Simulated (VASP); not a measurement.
# ZrS2: what moves the LDA gap besides the functional

How far does the LDA gap of ZrS2 depend on cutoff, mesh and cell? The starting structure is a cell with measured lattice constants from the literature and the atomic positions of a computed structure of the Materials Project. Cell and atoms stay as given unless a step says otherwise.

Calculated with VASP 6.6.1; Kohn-Sham DFT with plane waves and PAW; LDA.

**1. Starting point**

Symmetry: P-3m1, No. 164, trigonal system. Conventional cell: a = 3.661 Å, b = 3.661 Å, c = 5.827 Å, α = 90.00°, β = 90.00°, γ = 120.00°. Nearest to Zr lie 6 S at 2.53 Å. S has 3 Zr at 2.53 Å nearest. Farther neighbours and most contacts between anions are not listed.

**2. Reference bands**

The input, INCAR:

```
SYSTEM = ZrS2
PREC = Accurate
ENCUT = 350
EDIFF = 1E-06
NELM = 100
ISMEAR = 0
SIGMA = 0.03
LREAL = .FALSE.
ALGO = Normal
GGA = CA
NBANDS = 25
LORBIT = 11
LWAVE = .FALSE.
LCHARG = .FALSE.
KPAR = 4
```

The input, POSCAR:

```
ZrS2
1.0
    3.6614999931      0.0000000000      0.0000000000
   -1.8307499965      3.1709520100      0.0000000000
    0.0000000000      0.0000000000      5.8270000000
Zr S
1 2
Direct
    0.0000000000      0.0000000000      0.0000000000
    0.3333333333      0.6666666667      0.2379099700
    0.6666666667      0.3333333333      0.7620900300
```

The input, KPOINTS:

```
Automatic mesh
0
Gamma
8 8 4
0 0 0
```

The input, KPOINTS_OPT:

```
Line mode
10
Line-mode
Reciprocal
  0.00000000   0.00000000   0.00000000 GAMMA
  0.50000000   0.00000000   0.00000000 M

  0.50000000   0.00000000   0.00000000 M
  0.33333333   0.33333333   0.00000000 K

  0.33333333   0.33333333   0.00000000 K
  0.00000000   0.00000000   0.00000000 GAMMA

  0.00000000   0.00000000   0.00000000 GAMMA
  0.00000000   0.00000000   0.50000000 A

  0.00000000   0.00000000   0.50000000 A
  0.50000000   0.00000000   0.50000000 L

  0.50000000   0.00000000   0.50000000 L
  0.33333333   0.33333333   0.50000000 H

  0.33333333   0.33333333   0.50000000 H
  0.00000000   0.00000000   0.50000000 A

  0.50000000   0.00000000   0.50000000 L
  0.50000000   0.00000000   0.00000000 M

  0.33333333   0.33333333   0.00000000 K
  0.33333333   0.33333333   0.50000000 H
```

Potentials, in the order of the species: Zr_sv and S (LDA family, release 64).

Started as:

```bash
$ mpirun -np 4 vasp_std
```

Output:

```text
[banner, memory and clock lines left out]
running    4 mpi-ranks, on    1 nodes
 distrk:  each k-point on    1 cores,    4 groups
 distr:  one band on    1 cores,    1 groups

 POSCAR found type information on POSCAR ZrS
 POSCAR found :  2 types and       3 ions
 LDA part: xc-table for (Slater(with rela. corr.)+CA(PZ))
 , standard interpolation
 POSCAR, INCAR and KPOINTS ok, starting setup
 FFT: planning ... GRIDC
 FFT: planning ... GRID_SOFT
 FFT: planning ... GRID
 WAVECAR not read
 entering main loop
       N       E                     dE             d eps       ncg     rms          rms(c)
DAV:   1     0.119598065061E+03    0.11960E+03   -0.92649E+03  1750   0.660E+02
DAV:   2    -0.184170061751E+02   -0.13802E+03   -0.13328E+03  2203   0.197E+02
DAV:   3    -0.252667011519E+02   -0.68497E+01   -0.67819E+01  2779   0.387E+01
DAV:   4    -0.253952120733E+02   -0.12851E+00   -0.12840E+00  2395   0.480E+00
DAV:   5    -0.253970938962E+02   -0.18818E-02   -0.18817E-02  2479   0.549E-01    0.175E+01
DAV:   6    -0.234469156446E+02    0.19502E+01   -0.42829E+00  1859   0.102E+01    0.815E+00
DAV:   7    -0.233539926413E+02    0.92923E-01   -0.38207E-01  2118   0.301E+00    0.385E+00
DAV:   8    -0.233482445205E+02    0.57481E-02   -0.68121E-02  2198   0.120E+00    0.644E-01
DAV:   9    -0.233462641428E+02    0.19804E-02   -0.53144E-03  2052   0.412E-01    0.401E-01
DAV:  10    -0.233461929289E+02    0.71214E-04   -0.20169E-03  2113   0.224E-01    0.207E-01
DAV:  11    -0.233461498447E+02    0.43084E-04   -0.20939E-04  2084   0.787E-02    0.501E-02
DAV:  12    -0.233461500400E+02   -0.19527E-06   -0.29614E-05  2079   0.306E-02    0.121E-02
DAV:  13    -0.233461494162E+02    0.62373E-06   -0.26767E-06  1827   0.858E-03
   1 F= -.23346149E+02 E0= -.23346149E+02  d E =-.254047E-11
 Start KPOINTS_OPT (optional k-point list driver)
k-point batch [1-35\90]
       N       E                     dE             ncg
DAV:   1    -0.291300039591E+04   -0.16902E+05     1790
DAV:   2    -0.760310804151E+04   -0.46901E+04     2147
DAV:   3    -0.783130723500E+04   -0.22820E+03     2677
DAV:   4    -0.783636243694E+04   -0.50552E+01     2346
DAV:   5    -0.783645308649E+04   -0.90650E-01     2433
DAV:   6    -0.783645485242E+04   -0.17659E-02     2428
DAV:   7    -0.783645489534E+04   -0.42924E-04     2295
DAV:   8    -0.783645489737E+04   -0.20250E-05     1636
DAV:   9    -0.783645489749E+04   -0.12514E-06     1593
[...]
k-point batch [71-90\90]
       N       E                     dE             ncg
DAV:   1     0.658434159427E+04   -0.15820E+05     1016
DAV:   2     0.404227787115E+04   -0.25421E+04     1228
DAV:   3     0.392188691261E+04   -0.12039E+03     1574
DAV:   4     0.391894349480E+04   -0.29434E+01     1333
DAV:   5     0.391889878224E+04   -0.44713E-01     1389
DAV:   6     0.391889834277E+04   -0.43947E-03     1349
DAV:   7     0.391889833239E+04   -0.10379E-04     1246
DAV:   8     0.391889833208E+04   -0.30385E-06      908
```

Run time: 6.8 s. Hardware: 4 MPI ranks of Intel Xeon 6975P-C (Granite Rapids), shared host; peak memory 0.64 GiB; 25 s of CPU time.

The logs omit lines about the potential files and the build; timing stands in the text.

Parts of OUTCAR (step 2):

```text
ion  position               nearest neighbor table
   1  0.000  0.000  0.000-   2 2.53   3 2.53   2 2.53   3 2.53   3 2.53   2 2.53
   2  0.333  0.667  0.238-   1 2.53   1 2.53   1 2.53
   3  0.667  0.333  0.762-   1 2.53   1 2.53   1 2.53

  LATTYP: Found a hexagonal cell.
 ALAT       =     3.6614999931
 C/A-ratio  =     1.5914242827

 Subroutine GETGRP returns: Found 12 space group operations
 (whereof 12 operations were pure point group operations)

The static configuration has the point symmetry D_3d.

 Found     35 irreducible k-points:

   k-points           NKPTS =     35   k-points in BZ     NKDIM =     35   number of bands    NBANDS=     25

   dimension x,y,z NGX =    24 NGY =   24 NGZ =   36
   dimension x,y,z NGXF=    48 NGYF=   48 NGZF=   72

   ENCUT  =  350.0 eV  25.72 Ry    5.07 a.u.   5.59  5.59  8.89*2*pi/ulx,y,z

   NELECT =      24.0000    total number of electrons

 k-points in reciprocal lattice and weights: Automatic mesh
   0.00000000  0.00000000  0.00000000       0.004
   0.12500000  0.00000000  0.00000000       0.023
   0.25000000  0.00000000  0.00000000       0.023
   0.37500000  0.00000000  0.00000000       0.023
   0.50000000  0.00000000  0.00000000       0.012
   0.12500000  0.12500000  0.00000000       0.023
   0.25000000  0.12500000  0.00000000       0.047
   0.37500000  0.12500000  0.00000000       0.047
   0.25000000  0.25000000  0.00000000       0.023
[...]
0.25000000  0.25000000  0.50000000       0.023
   0.37500000  0.25000000  0.50000000       0.023

 average (electrostatic) potential at core
       1 -78.9238       2 -86.3900       3 -86.3900

 E-fermi :   4.7083

 k-point     1 :       0.0000    0.0000    0.0000
  band No.  band energies     occupation
    ...
      8       1.4503      2.00000
      9       1.4503      2.00000
     10       4.4016      2.00000
     11       4.4016      2.00000
     12       4.5412      2.00000
     13       5.9640      0.00000
     14       5.9640      0.00000
     15       6.9966      0.00000
     16       9.7266      0.00000
     17       9.7266      0.00000
    ...

 k-point     2 :       0.1250    0.0000    0.0000
  band No.  band energies     occupation
    ...
      8       1.3312      2.00000
      9       1.5610      2.00000
     10       3.4198      2.00000
     11       3.9612      2.00000
     12       4.5780      2.00000
     13       6.1089      0.00000
     14       6.4835      0.00000
     15       7.1513      0.00000
     16       9.1958      0.00000
     17       9.6566      0.00000
    ...

 k-point     3 :       0.2500    0.0000    0.0000
  band No.  band energies     occupation
    ...
      8       1.2530      2.00000
      9       1.7880      2.00000
     10       1.9404      2.00000
     11       3.4170      2.00000
     12       4.1568      2.00000
     13       5.9609      0.00000
     14       7.1682      0.00000
     15       7.5602      0.00000
     16       9.4708      0.00000
     17       9.7956      0.00000
    ...

  Total       -0.4975084     -0.4975084      0.5922170     -0.0000000      0.0000000     -0.0000000
  in kB      -11.7819528    -11.7819528     14.0248337     -0.0000000      0.0000000     -0.0000000
  external PRESSURE =      -3.1796906 kB  Pullay stress =       0.0000000 kB

  energy-cutoff  :      350.00
  volume of cell :       67.65
      direct lattice vectors                 reciprocal lattice vectors
     3.661499993  0.000000000  0.000000000     0.273112113  0.157681352  0.000000000
    -1.830749997  3.170952010  0.000000000     0.000000000  0.315362704  0.000000000
     0.000000000  0.000000000  5.827000000     0.000000000  0.000000000  0.171614896

 POSITION                                       TOTAL-FORCE (eV/Angst)
 -----------------------------------------------------------------------------------
      0.00000      0.00000      0.00000         0.000000      0.000000      0.000000
     -0.00000      2.11397      1.38630        -0.000000      0.000000      0.438732
      1.83075      1.05698      4.44070         0.000000     -0.000000     -0.438732
 -----------------------------------------------------------------------------------
    total drift:                               -0.000000      0.000000      0.000000

  FREE ENERGIE OF THE ION-ELECTRON SYSTEM (eV)
  ---------------------------------------------------
  free  energy   TOTEN  =       -23.3461494162 eV

  energy  without entropy=      -23.3461494162  energy(sigma->0) =      -23.34614942

 total charge
# of ion       s       p       d       tot
------------------------------------------
    1        2.180   6.029   1.512   9.721
    2        1.342   2.417   0.000   3.759
    3        1.342   2.417   0.000   3.759
--------------------------------------------------
tot          4.865  10.862   1.512  17.239

[... 3 further parts left out ...]
```

The reference gap is 0.892 eV.

**3. Bands with cell and atoms relaxed by LDA**

Against step 2 the input has another starting structure. The cell comes from a relaxation at this level, not shown (63.30 Å³).

INCAR is that of step 2.

The input, POSCAR:

```
ZrS2
1.0
    3.5963963423      0.0000000000      0.0000000000
   -1.7981981711      3.1145705945      0.0000000000
    0.0000000000      0.0000000000      5.6513476263
Zr S
1 2
Direct
    0.0000000000      0.0000000000      0.0000000000
    0.3333333333      0.6666666667      0.2569626292
    0.6666666667      0.3333333333      0.7430373708
```

KPOINTS is that of step 2.

KPOINTS_OPT is that of step 2.

Started as:

```bash
$ mpirun -np 4 vasp_std
```

Output:

```text
[... set-up lines as in an earlier step ...]
 entering main loop
       N       E                     dE             d eps       ncg     rms          rms(c)
DAV:   1     0.119529015434E+03    0.11953E+03   -0.93834E+03  1758   0.663E+02
DAV:   2    -0.186004165876E+02   -0.13813E+03   -0.13342E+03  2164   0.198E+02
DAV:   3    -0.251897091854E+02   -0.65893E+01   -0.65267E+01  2673   0.385E+01
DAV:   4    -0.253303130195E+02   -0.14060E+00   -0.14044E+00  2411   0.494E+00
[...]
DAV:  11    -0.233925627599E+02    0.25089E-04   -0.93064E-05  1986   0.548E-02    0.506E-02
DAV:  12    -0.233925629026E+02   -0.14275E-06   -0.12690E-05  2247   0.235E-02    0.103E-02
DAV:  13    -0.233925627655E+02    0.13710E-06   -0.10329E-06  1241   0.659E-03
   1 F= -.23392563E+02 E0= -.23392563E+02  d E =-.849852E-26
 Start KPOINTS_OPT (optional k-point list driver)
k-point batch [1-35\90]
       N       E                     dE             ncg
DAV:   1    -0.224676467170E+04   -0.17194E+05     1758
DAV:   2    -0.696733685599E+04   -0.47206E+04     2166
DAV:   3    -0.718871831809E+04   -0.22138E+03     2710
DAV:   4    -0.719390895021E+04   -0.51906E+01     2339
DAV:   5    -0.719398603422E+04   -0.77084E-01     2425
DAV:   6    -0.719398746212E+04   -0.14279E-02     2396
DAV:   7    -0.719398748913E+04   -0.27007E-04     2233
DAV:   8    -0.719398749020E+04   -0.10735E-05     1556
DAV:   9    -0.719398749027E+04   -0.67960E-07     1538
[...]
k-point batch [71-90\90]
       N       E                     dE             ncg
DAV:   1     0.686151327235E+04   -0.16185E+05     1016
DAV:   2     0.423709321060E+04   -0.26244E+04     1252
DAV:   3     0.412027833408E+04   -0.11681E+03     1534
DAV:   4     0.411738252018E+04   -0.28958E+01     1328
DAV:   5     0.411733167024E+04   -0.50850E-01     1345
DAV:   6     0.411733064625E+04   -0.10240E-02     1335
DAV:   7     0.411733062929E+04   -0.16957E-04     1278
DAV:   8     0.411733062871E+04   -0.58649E-06      871
```

It took 6.4 s on 4 MPI ranks; peak memory 0.64 GiB.

From OUTCAR (step 3):

```text
  Total       -0.0626147     -0.0626147     -0.0756342     -0.0000000      0.0000000      0.0000000
  in kB       -1.5847800     -1.5847800     -1.9143047     -0.0000000      0.0000000      0.0000000
  external PRESSURE =      -1.6946216 kB  Pullay stress =       0.0000000 kB

 POSITION                                       TOTAL-FORCE (eV/Angst)
 -----------------------------------------------------------------------------------
      0.00000      0.00000      0.00000         0.000000     -0.000000      0.000000
     -0.00000      2.07638      1.45219         0.000000     -0.000000      0.009099
      1.79820      1.03819      4.19916        -0.000000      0.000000     -0.009099
 -----------------------------------------------------------------------------------
    total drift:                               -0.000000      0.000000      0.000000

  FREE ENERGIE OF THE ION-ELECTRON SYSTEM (eV)
  ---------------------------------------------------
  free  energy   TOTEN  =       -23.3925627655 eV

  energy  without entropy=      -23.3925627655  energy(sigma->0) =      -23.39256277

[... 1 part as in an earlier step ...]

[... 2 further parts left out ...]
[key lines of the parts left out:]
E-fermi :   5.7362
```

With cell and atoms relaxed by LDA the gap is 0.459 eV, -0.433 eV from the reference.

**4. Bands with no band path**

Against step 2 the input has no band path (also changed: NBANDS).

Changes to INCAR since step 3:

```diff
@@ -10,3 +10,3 @@
 GGA = CA
-NBANDS = 25
+NBANDS = 18
 LORBIT = 11
```

The input, POSCAR:

```
ZrS2
1.0
    3.6614999931      0.0000000000      0.0000000000
   -1.8307499965      3.1709520100      0.0000000000
    0.0000000000      0.0000000000      5.8270000000
Zr S
1 2
Direct
    0.0000000000      0.0000000000      0.0000000000
    0.3333333333      0.6666666667      0.2379099700
    0.6666666667      0.3333333333      0.7620900300
```

KPOINTS is that of step 3.

Started as:

```bash
$ mpirun -np 4 vasp_std
```

Output:

```text
[... set-up lines as in an earlier step ...]
 entering main loop
       N       E                     dE             d eps       ncg     rms          rms(c)
DAV:   1     0.131297040618E+03    0.13130E+03   -0.96725E+03  1260   0.912E+02
DAV:   2    -0.181005051252E+02   -0.14940E+03   -0.14638E+03  1666   0.250E+02
DAV:   3    -0.252648829736E+02   -0.71644E+01   -0.71382E+01  2056   0.506E+01
DAV:   4    -0.253929362084E+02   -0.12805E+00   -0.12795E+00  1820   0.641E+00
[...]
DAV:  12    -0.233461512344E+02   -0.29215E-05   -0.36063E-05  1584   0.332E-02    0.316E-02
DAV:  13    -0.233461494970E+02    0.17374E-05   -0.53521E-06  1496   0.117E-02    0.101E-02
DAV:  14    -0.233461494437E+02    0.53263E-07   -0.34831E-07   804   0.332E-03
   1 F= -.23346149E+02 E0= -.23346149E+02  d E =-.104709E-17
```

It took 4 s on 4 MPI ranks; peak memory 0.55 GiB; 14 s of CPU time.

Parts of OUTCAR (step 4):

```text
  Total       -0.4969907     -0.4969907      0.5912306     -0.0000000      0.0000000      0.0000000
  in kB      -11.7696923    -11.7696923     14.0014740     -0.0000000      0.0000000      0.0000000
  external PRESSURE =      -3.1793035 kB  Pullay stress =       0.0000000 kB

 POSITION                                       TOTAL-FORCE (eV/Angst)
 -----------------------------------------------------------------------------------
      0.00000      0.00000      0.00000        -0.000000      0.000000      0.000000
     -0.00000      2.11397      1.38630        -0.000000      0.000000      0.438954
      1.83075      1.05698      4.44070         0.000000     -0.000000     -0.438954
 -----------------------------------------------------------------------------------
    total drift:                               -0.000000      0.000000      0.000000

  FREE ENERGIE OF THE ION-ELECTRON SYSTEM (eV)
  ---------------------------------------------------
  free  energy   TOTEN  =       -23.3461494437 eV

  energy  without entropy=      -23.3461494437  energy(sigma->0) =      -23.34614944

[... 1 part as in an earlier step ...]

[... 2 further parts left out ...]
[key lines of the parts left out:]
E-fermi :   4.7518
```

With no band path the gap is 0.897 eV, +0.005 eV from the reference, read on the mesh alone.

**5. Bands with a cutoff of 500 eV**

Against step 2 the input has ENCUT = 500.

Changes to INCAR since step 4:

```diff
@@ -2,3 +2,3 @@
 PREC = Accurate
-ENCUT = 350
+ENCUT = 500
 EDIFF = 1E-06
@@ -10,3 +10,3 @@
 GGA = CA
-NBANDS = 18
+NBANDS = 25
 LORBIT = 11
```

POSCAR is that of step 4.

KPOINTS is that of step 4.

KPOINTS_OPT is that of step 3.

Started as:

```bash
$ mpirun -np 4 vasp_std
```

Output:

```text
[... set-up lines as in an earlier step ...]
 entering main loop
       N       E                     dE             d eps       ncg     rms          rms(c)
DAV:   1     0.149895605577E+03    0.14990E+03   -0.11222E+04  1750   0.859E+02
DAV:   2    -0.160700096766E+02   -0.16597E+03   -0.15933E+03  2133   0.223E+02
DAV:   3    -0.251751651252E+02   -0.91052E+01   -0.90101E+01  2767   0.465E+01
DAV:   4    -0.253972476377E+02   -0.22208E+00   -0.22169E+00  2324   0.607E+00
[...]
DAV:  11    -0.233495258505E+02    0.47833E-04   -0.21940E-04  2047   0.820E-02    0.496E-02
DAV:  12    -0.233495274297E+02   -0.15792E-05   -0.31510E-05  2143   0.324E-02    0.126E-02
DAV:  13    -0.233495266120E+02    0.81766E-06   -0.30440E-06  1883   0.929E-03
   1 F= -.23349527E+02 E0= -.23349527E+02  d E =-.292490E-44
 Start KPOINTS_OPT (optional k-point list driver)
k-point batch [1-35\90]
       N       E                     dE             ncg
DAV:   1    -0.167426885548E+04   -0.18207E+05     1750
DAV:   2    -0.751089760752E+04   -0.58366E+04     2170
DAV:   3    -0.783151907678E+04   -0.32062E+03     2848
DAV:   4    -0.783788612288E+04   -0.63670E+01     2275
DAV:   5    -0.783798070998E+04   -0.94587E-01     2433
DAV:   6    -0.783798272177E+04   -0.20118E-02     2339
DAV:   7    -0.783798276661E+04   -0.44838E-04     2401
DAV:   8    -0.783798276807E+04   -0.14586E-05     1561
DAV:   9    -0.783798276814E+04   -0.70995E-07     1603
[...]
k-point batch [71-90\90]
       N       E                     dE             ncg
DAV:   1     0.928752204222E+04   -0.17862E+05     1000
DAV:   2     0.602461839400E+04   -0.32629E+04     1234
DAV:   3     0.585446864347E+04   -0.17015E+03     1620
DAV:   4     0.585070794900E+04   -0.37607E+01     1279
DAV:   5     0.585064746439E+04   -0.60485E-01     1411
DAV:   6     0.585064693571E+04   -0.52869E-03     1318
DAV:   7     0.585064692127E+04   -0.14432E-04     1371
DAV:   8     0.585064692102E+04   -0.25595E-06      917
```

The job ended after 17 s (4 MPI ranks; peak memory 0.82 GiB; 66 s of CPU time).

[end of part 1 of 2]

[Lines on the potential files, build, host, timing and source positions are cut from VASP's logs without a mark.]

[Logs are printed without paths, hosts, clocks, repeated set-up lines and the standing remarks that a program may print on its own settings, such as how far it seeks lower states.]

[Hosts, paths, dates, database ids (printed as entryN), source tags and the programs' standing remarks are cut or masked in the printed files.]
